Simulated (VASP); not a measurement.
Here is a VASP 6.6.1 calculation.

Contents of INCAR:

```
PREC     = Accurate       # precision mode
ENCUT    = 520            # plane-wave cutoff, eV
EDIFF    = 1E-6           # SCF threshold, eV
ISMEAR   = 0              # smearing method
SIGMA    = 0.022          # smearing width, eV
LREAL    = F              # projectors in reciprocal space
LASPH    = T              # aspherical terms in the spheres
NELM     = 100            # most SCF steps
ALGO     = Normal         # electronic algorithm
ISIF     = 2              # what is computed and relaxed
LWAVE    = F              # write WAVECAR
LCHARG   = F              # write CHGCAR
GGA      = PE             # functional
```

The input KPOINTS:

```
Automatic mesh
0
Gamma
  7 7 7
```

File POSCAR:

```
ScF3
1.0
    4.0124500000      0.0000000000      0.0000000000
    0.0000000000      4.0124500000      0.0000000000
    0.0000000000      0.0000000000      4.0124500000
Sc F
1 3
Direct
    0.0000000000      0.0000000000      0.0000000000
    0.0000000000      0.0000000000      0.5000000000
    0.0000000000      0.5000000000      0.0000000000
    0.5000000000      0.0000000000      0.0000000000
```

Potentials or basis: VASP PAW PBE potentials, release 64 (Sc_sv, F).

Command:

```sh
$ cat potpaw_PBE.64/Sc_sv/POTCAR potpaw_PBE.64/F/POTCAR > POTCAR
$ mpirun -np 1 vasp_std > vasp.out
```

(1) Predict the pressure.

(2) Predict the band gap on the k mesh.

## Answers

(1) 4.2 GPa.

(2) 6.35 eV, indirect (least direct gap 6.84 eV).

Caveat: an odd mesh through Γ misses points on the zone boundary, where band edges often lie.

The PBE single point behind this (4 atoms in its input) needed 14 s on one MPI rank of AMD EPYC 9R45 (Zen 5). The host was shared, so the time is rough.
